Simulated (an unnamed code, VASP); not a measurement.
# Cross-check of CdF2 between VASP and the unnamed code, part 2 of 2

One calculation is typed for both programs; each brings its own data sets. How far apart do they land? The cell is taken from a series of runs on this material, whose earlier steps may have relaxed, scaled, displaced or heated it; both programs get it as it stands.

VASP 6.6.1 and the unnamed code.

So far: The structure; VASP: relaxation of cell and atoms, PBE.

## 3. The unnamed code: relaxation of cell and atoms, PBE

Level of this step: the unnamed code beside VASP: Kohn-Sham DFT, plane waves, PBE (unnamed code).

Unnamed-code runs on norm-conserving files, of PseudoDojo where its log says so.

The same cell, functional and mesh now go to the unnamed code, which takes its cutoff from its data sets.

File input.yaml:

```yaml
crystal:
  lattice:
    - [0.0, 2.7390217795, 2.7390217795]
    - [2.7390217795, 0.0, 2.7390217795]
    - [2.7390217795, 2.7390217795, 0.0]
  atoms:
    - { symbol: Cd, position: [0.0, 0.0, 0.0] }
    - { symbol: F, position: [0.25, 0.25, 0.25] }
    - { symbol: F, position: [0.75, 0.75, 0.75] }
kpoints:
  mp_grid: { grid: [8, 8, 8] }
hamiltonian:
  xc: pbe
  pseudopotentials: { kind: nc, accuracy: standard }
scf:
  occupations: { method: fixed }
output:
  forces: true
  stress: true
  eigenvalues: true
relax:
  adjacent_minimum: "off"
  f_tol: 0.001
  max_steps: 60
  cell: { stress_tol: 0.01 }
```

Command:

```console
$ dft run input.yaml --threads 4 --pin off --max-ram 7168MiB --backend cpu --events-out ev --progress --plain --runs-dir out
```

Numbers of over 12 decimals in the logs are rounded to 6 here.

The log of the run:

```text
Engine: dft, aarch64-unknown-linux-gnu
Pseudopotentials: kind: nc
Pseudopotential: Cd, nc, valence charge 20, recommended cutoff 1387.780699 eV (normal), Cd.nc.paw (PseudoDojo's, or run here from an input of PseudoDojo's; its table is named by hamiltonian.pseudopotentials.accuracy)
Pseudopotential: F, nc, valence charge 7, recommended cutoff 1142.878222 eV (normal), F.nc.paw (PseudoDojo's, or run here from an input of PseudoDojo's; its table is named by hamiltonian.pseudopotentials.accuracy)
Functional definition: PBE
  parameter kappa = 0.804
  parameter beta = 0.066725
  exchange = pbe_x(kappa = kappa, mu = beta*pi^2/3)
  correlation = pbe_c(beta = beta)
Crystal: 3 atoms, lattice volume = 41.098 Å³
Basis set: ecut = 1387.780699 eV, 4909 PW (Γ), exchange–correlation on 96×96×96 points (8 copies of the dense FFT grid, shifted against one another)
Bands: 21, of which v1, the nominal top of the filled ones, is band 17 counted from 1 (16 counted from 0)
Symmetry: 48 space group operations
Space group: Fm-3m (ITA 225), of the structure as read, at distance tolerance 3.5e-5 Å
k-points: 29 of 512
Non-local potential: Cd, projectors of the file, l = 0: 2, l = 1: 2, l = 2: 2
Non-local potential: F, projectors of the file, l = 0: 2, l = 1: 2, l = 2: 1
Initial density: superposition of atomic densities (chi_scale 0.1, normalization cell, long waves kept (reshape's long-wave potential 0.01 eV rms))
Initial wavefunctions: pseudopotential atomic-orbital guess
Functional: x = pbe(κ = 0.804, μ = 0.219515), c = pbe(β = 0.066725)
SCF iter   1: F=—  HF=-6120.709700 eV  |F-HF|=—  |Δ(HF+E_count)|=         —  Δρ=2.29e-1  dr2=1.77e1  ethr=3.10e-3  ⟨swp⟩=5.4  Hψ=2931  notcnv=0  defer=55
preconditioner: auto → none  [insulator: Δε(μ)=0.047 eV  Ē_g=16.841 eV  n_scr=14 (ndim 8)  ℏωp=29.5 eV  f_vac=0.105  ε∞_Penn≈4.1]
SCF iter   2: F=—  HF=-6116.040779 eV  |F-HF|=—  |Δ(HF+E_count)|=    4.67e0  Δρ=1.27e-1  dr2=4.11e0  ethr=3.10e-3  ⟨swp⟩=4.7  Hψ=1935  notcnv=0  defer=55
SCF iter   3: F=—  HF=-6114.808215 eV  |F-HF|=—  |Δ(HF+E_count)|=    1.23e0  Δρ=2.12e-2  dr2=7.11e-2  ethr=3.10e-3  ⟨swp⟩=3.0  Hψ=1306  notcnv=0  defer=54
SCF iter   4: F=—  HF=-6114.792389 eV  |F-HF|=—  |Δ(HF+E_count)|=   1.58e-2  Δρ=7.78e-3  dr2=6.42e-3  ethr=2.09e-4  ⟨swp⟩=2.5  Hψ=1365  notcnv=0  defer=54
SCF iter   5: F=—  HF=-6114.792360 eV  |F-HF|=—  |Δ(HF+E_count)|=   2.85e-5  Δρ=1.32e-3  dr2=4.27e-4  ethr=1.89e-5  ⟨swp⟩=2.2  Hψ=1171  notcnv=0  defer=55
SCF iter   6: F=—  HF=-6114.792245 eV  |F-HF|=—  |Δ(HF+E_count)|=   1.15e-4  Δρ=5.54e-4  dr2=6.40e-5  ethr=1.26e-6  ⟨swp⟩=2.1  Hψ=1075  notcnv=0  defer=54
SCF iter   7: F=—  HF=-6114.792048 eV  |F-HF|=—  |Δ(HF+E_count)|=   1.97e-4  Δρ=1.60e-4  dr2=2.63e-6  ethr=1.88e-7  ⟨swp⟩=2.0  Hψ=1128  notcnv=0  defer=46
SCF iter   8: F=—  HF=-6114.792047 eV  |F-HF|=—  |Δ(HF+E_count)|=   9.24e-7  Δρ=3.11e-5  dr2=2.24e-7  ethr=7.73e-9  ⟨swp⟩=2.0  Hψ=928  notcnv=0  defer=48
SCF iter   9: F=-6114.792047 eV  HF=-6114.792047 eV  |F-HF|=2.00e-9  |Δ(HF+E_count)|=   6.51e-8  Δρ=2.77e-6  dr2=2.61e-9  ethr=2.94e-10  ⟨swp⟩=9.2  Hψ=3337  notcnv=0
SCF 1 converged in 9 iterations: F = -6114.792047 eV  dr2 = 2.61e-9
relax step   1: F+E_penalty+E_count = -6114.79204716 eV  Δ(F+E_penalty+E_count) = +0.000e0 eV  max|allowed force component| = 4.048e-18 eV/Å  Δτ_max = 0.0000 Å  P = +0.004 GPa  Ω = 41.098 Å³  (9 SCF iters, dr2 threshold 1.00e-7 eV, accepted)
Initial density: handed on by an earlier stage of this run
Initial wavefunctions: pseudopotential atomic-orbital guess (no wavefunctions were taken with the density)
iter 1 solved again at ethr=1.14e-7 eV; its pass at ethr=3.10e-3 eV (dr2=3.88e-5 eV) is discarded
SCF iter   1: F=—  HF=-6114.792261 eV  |F-HF|=—  |Δ(HF+E_count)|=         —  Δρ=7.56e-6  dr2=1.58e-8  ethr=1.14e-7  ⟨swp⟩=4.0  Hψ=4682  notcnv=0  defer=56
preconditioner: auto → none  [insulator: Δε(μ)=2.942 eV  Ē_g=16.184 eV  n_scr=14 (ndim 8)  ℏωp=29.5 eV  f_vac=0.149  ε∞_Penn≈4.3]
SCF iter   2: F=—  HF=-6114.792047 eV  |F-HF|=—  |Δ(HF+E_count)|=   2.14e-4  Δρ=8.86e-6  dr2=1.79e-8  ethr=4.66e-11  ⟨swp⟩=3.2  Hψ=1585  notcnv=0  defer=54
SCF iter   3: F=—  HF=-6114.792047 eV  |F-HF|=—  |Δ(HF+E_count)|=   4.69e-9  Δρ=2.86e-6  dr2=1.53e-9  ethr=4.66e-11  ⟨swp⟩=2.0  Hψ=825  notcnv=0  defer=54
SCF iter   4: F=—  HF=-6114.792047 eV  |F-HF|=—  |Δ(HF+E_count)|=  4.64e-10  Δρ=6.71e-7  dr2=7.58e-11  ethr=4.50e-12  ⟨swp⟩=2.0  Hψ=856  notcnv=0  defer=54
SCF iter   5: F=—  HF=-6114.792047 eV  |F-HF|=—  |Δ(HF+E_count)|=  5.46e-12  Δρ=6.24e-7  dr2=8.37e-11  ethr=1.00e-12  ⟨swp⟩=2.0  Hψ=1011  notcnv=0  defer=54
SCF iter   6: F=—  HF=-6114.792047 eV  |F-HF|=—  |Δ(HF+E_count)|=  2.36e-11  Δρ=1.08e-7  dr2=2.70e-12  ethr=1.00e-12  ⟨swp⟩=1.0  Hψ=609  notcnv=0  defer=54
SCF iter   7: F=-6114.792047 eV  HF=-6114.792047 eV  |F-HF|=1.82e-12  |Δ(HF+E_count)|=  1.82e-12  Δρ=4.28e-8  dr2=3.27e-13  ethr=1.00e-12  ⟨swp⟩=11.1  Hψ=3579  notcnv=0
SCF 2 converged in 7 iterations: F = -6114.792047 eV  dr2 = 3.27e-13
relax step   2: F+E_penalty+E_count = -6114.79204716 eV  Δ(F+E_penalty+E_count) = -1.317e-9 eV  max|allowed force component| = 4.626e-18 eV/Å  Δτ_max = 0.0000 Å  P = +0.004 GPa  Ω = 41.098 Å³  stress off target by 3.70e-3 GPa  SCF on the basis re-selected at this cell (its energy is not comparable with the rows above)  (7 SCF iters)
basis re-selected at this cell: Δ(F+E_penalty+E_count) = -1.317e-9 eV, ΔP = +0.000 GPa vs the last step (what re-selecting the basis moved, of the pressure what is left beyond the Pulay correction that the steps carried, after the strain that the cell walked since its last selection, with what the two solves' SCF thresholds leave and, on support functions, any second-order correction that the steps lacked; it is no m [...]
SCF converged after 7 iterations
Free energy (F): -6114.792047 eV
Harris-Foulkes:  -6114.792047 eV  (|F-HF|=1.82e-12)
Internal energy: -6114.792047 eV  (E = F + TS)
E sigma→0 (E₀):  -6114.792047 eV
Fermi energy:    5.792627 eV
--- Per-component energies (eV) ---
  E_band       = -501.611339
  E_kinetic    = 2560.474431
  E_local      = -5787.624004  (includes V_loc(G=0)·N_el)
  E_nonlocal   = -27.285471
  E_hartree    = 1832.733180
  E_xc         = -961.593834
  E_vxc        = -912.642674  (∫ρ·V_xc dr)
  E_ewald      = -3731.496349
  E_smearing   = -0.000000  (= −TS)
  E_closure    = -0.000000  (closes the sum)
  Σ components = -6114.792047   (vs F -6114.792047, Δ=0.00e0)
--- Forces (eV/Å), atoms counted from 1 ---
  atom   1  Cd    -0.00000000     0.00000000     0.00000000
  atom   2  F     -0.00000000    -0.00000000    -0.00000000
  atom   3  F     -0.00000000     0.00000000    -0.00000000
  max |Σ_I F_I| component: 1.39e-17 eV/Å
--- Stress (GPa, compression-positive) ---
        0.003700       0.000000       0.000000
       -0.000000       0.003700       0.000000
        0.000000       0.000000       0.003700
  P = ⅓ Tr σ = 0.0037 GPa (0.037 kbar)
--- Band table (eV; the first three rows and the last of 29) ---
  k-point 0: bands = [... 13 lower, 4.9390, 5.2397, 5.2397, 5.2397, 8.7351, 18.2862, 18.2862, 18.2862]
  k-point 1: bands = [... 13 lower, 4.8236, 5.1676, 5.2697, 5.2697, 9.2907, 17.5773, 18.4949, 18.4949]
  k-point 2: bands = [... 13 lower, 4.5540, 4.7091, 5.3184, 5.3184, 10.5330, 16.4082, 19.0301, 19.0301]
  k-point 28: bands = [... 13 lower, 4.3762, 4.3762, 5.2897, 5.7926, 13.4741, 17.1583, 17.1583, 17.1667]
--- Relaxed structure (1 steps of the walk, 1 accepted, 1 SCFs on fresh bases) ---
  F+E_penalty+E_count = -6114.79204716 eV   max|allowed force component| = 4.626e-18 eV/Å   (the final SCF, on the basis selected at the relaxed cell)
  cell:  # Å, volume = 41.0976 Å³
    - [0.0, 2.7390217795, 2.7390217795]
    - [2.7390217795, 0.0, 2.7390217795]
    - [2.7390217795, 2.7390217795, 0.0]
  atoms:
    - { symbol: Cd, position: [0.0, 0.0, 0.0] }
    - { symbol: F, position: [0.25, 0.25, 0.25] }
    - { symbol: F, position: [0.75, 0.75, 0.75] }
```

The job ended after 3.9 s (4 threads of Arm Neoverse V1, shared host; peak memory 0.5 GiB).

Reading the cycles: dr2 is the Hartree energy of the density residual (eV), the measure of convergence; HF is the Harris–Foulkes estimate of the energy, which meets the free energy F at convergence.

## 4. Side by side

Known differences besides the potentials themselves: fixed occupations in the unnamed code, narrow Gaussian smearing in VASP; the data sets hold 34 valence electrons in the unnamed code (on norm-conserving files, of PseudoDojo where its log says so) and 26 in VASP; the cutoff is 1387.78 eV in the unnamed code and 600 eV in VASP; the unnamed code adds a Pulay correction to the stress that steers its cell, VASP none. Total energies have different zeros and are not compared.

The two programs side by side:

```csv
quantity,unnamed code,VASP,difference
volume (Å³),41.10,41.33,-0.55 %
"edge a after relaxation, in the typed setting (Å)",3.874,3.881,-0.18 %
```

## 5. What came out

| Quantity | Value |
| --- | --- |
| difference in volume (relaxation of cell and atoms, PBE) | -0.55 % |

In words: The difference in volume is -0.55 % (relaxation of cell and atoms, PBE), within the 1.2 % picked in this series as the mark of a large difference, as far as the stopping tolerances let one tell. The data sets hold unlike numbers of valence electrons (34 in the unnamed code and 26 in VASP), so part of the differences may come from the potentials. How closely two codes agree says nothing of how well the functional describes the real material.

[Lines on the potential files, build, host, timing and source positions are cut from VASP's logs without a mark.]

[Logs are printed without paths, hosts, clocks, repeated set-up lines and the standing remarks that a program may print on its own settings, such as how far it seeks lower states.]

[Hosts, paths, dates, database ids (printed as entryN), source tags and the programs' standing remarks are cut or masked in the printed files.]

[VASP runs that did not converge can be left out without a line of their own.]
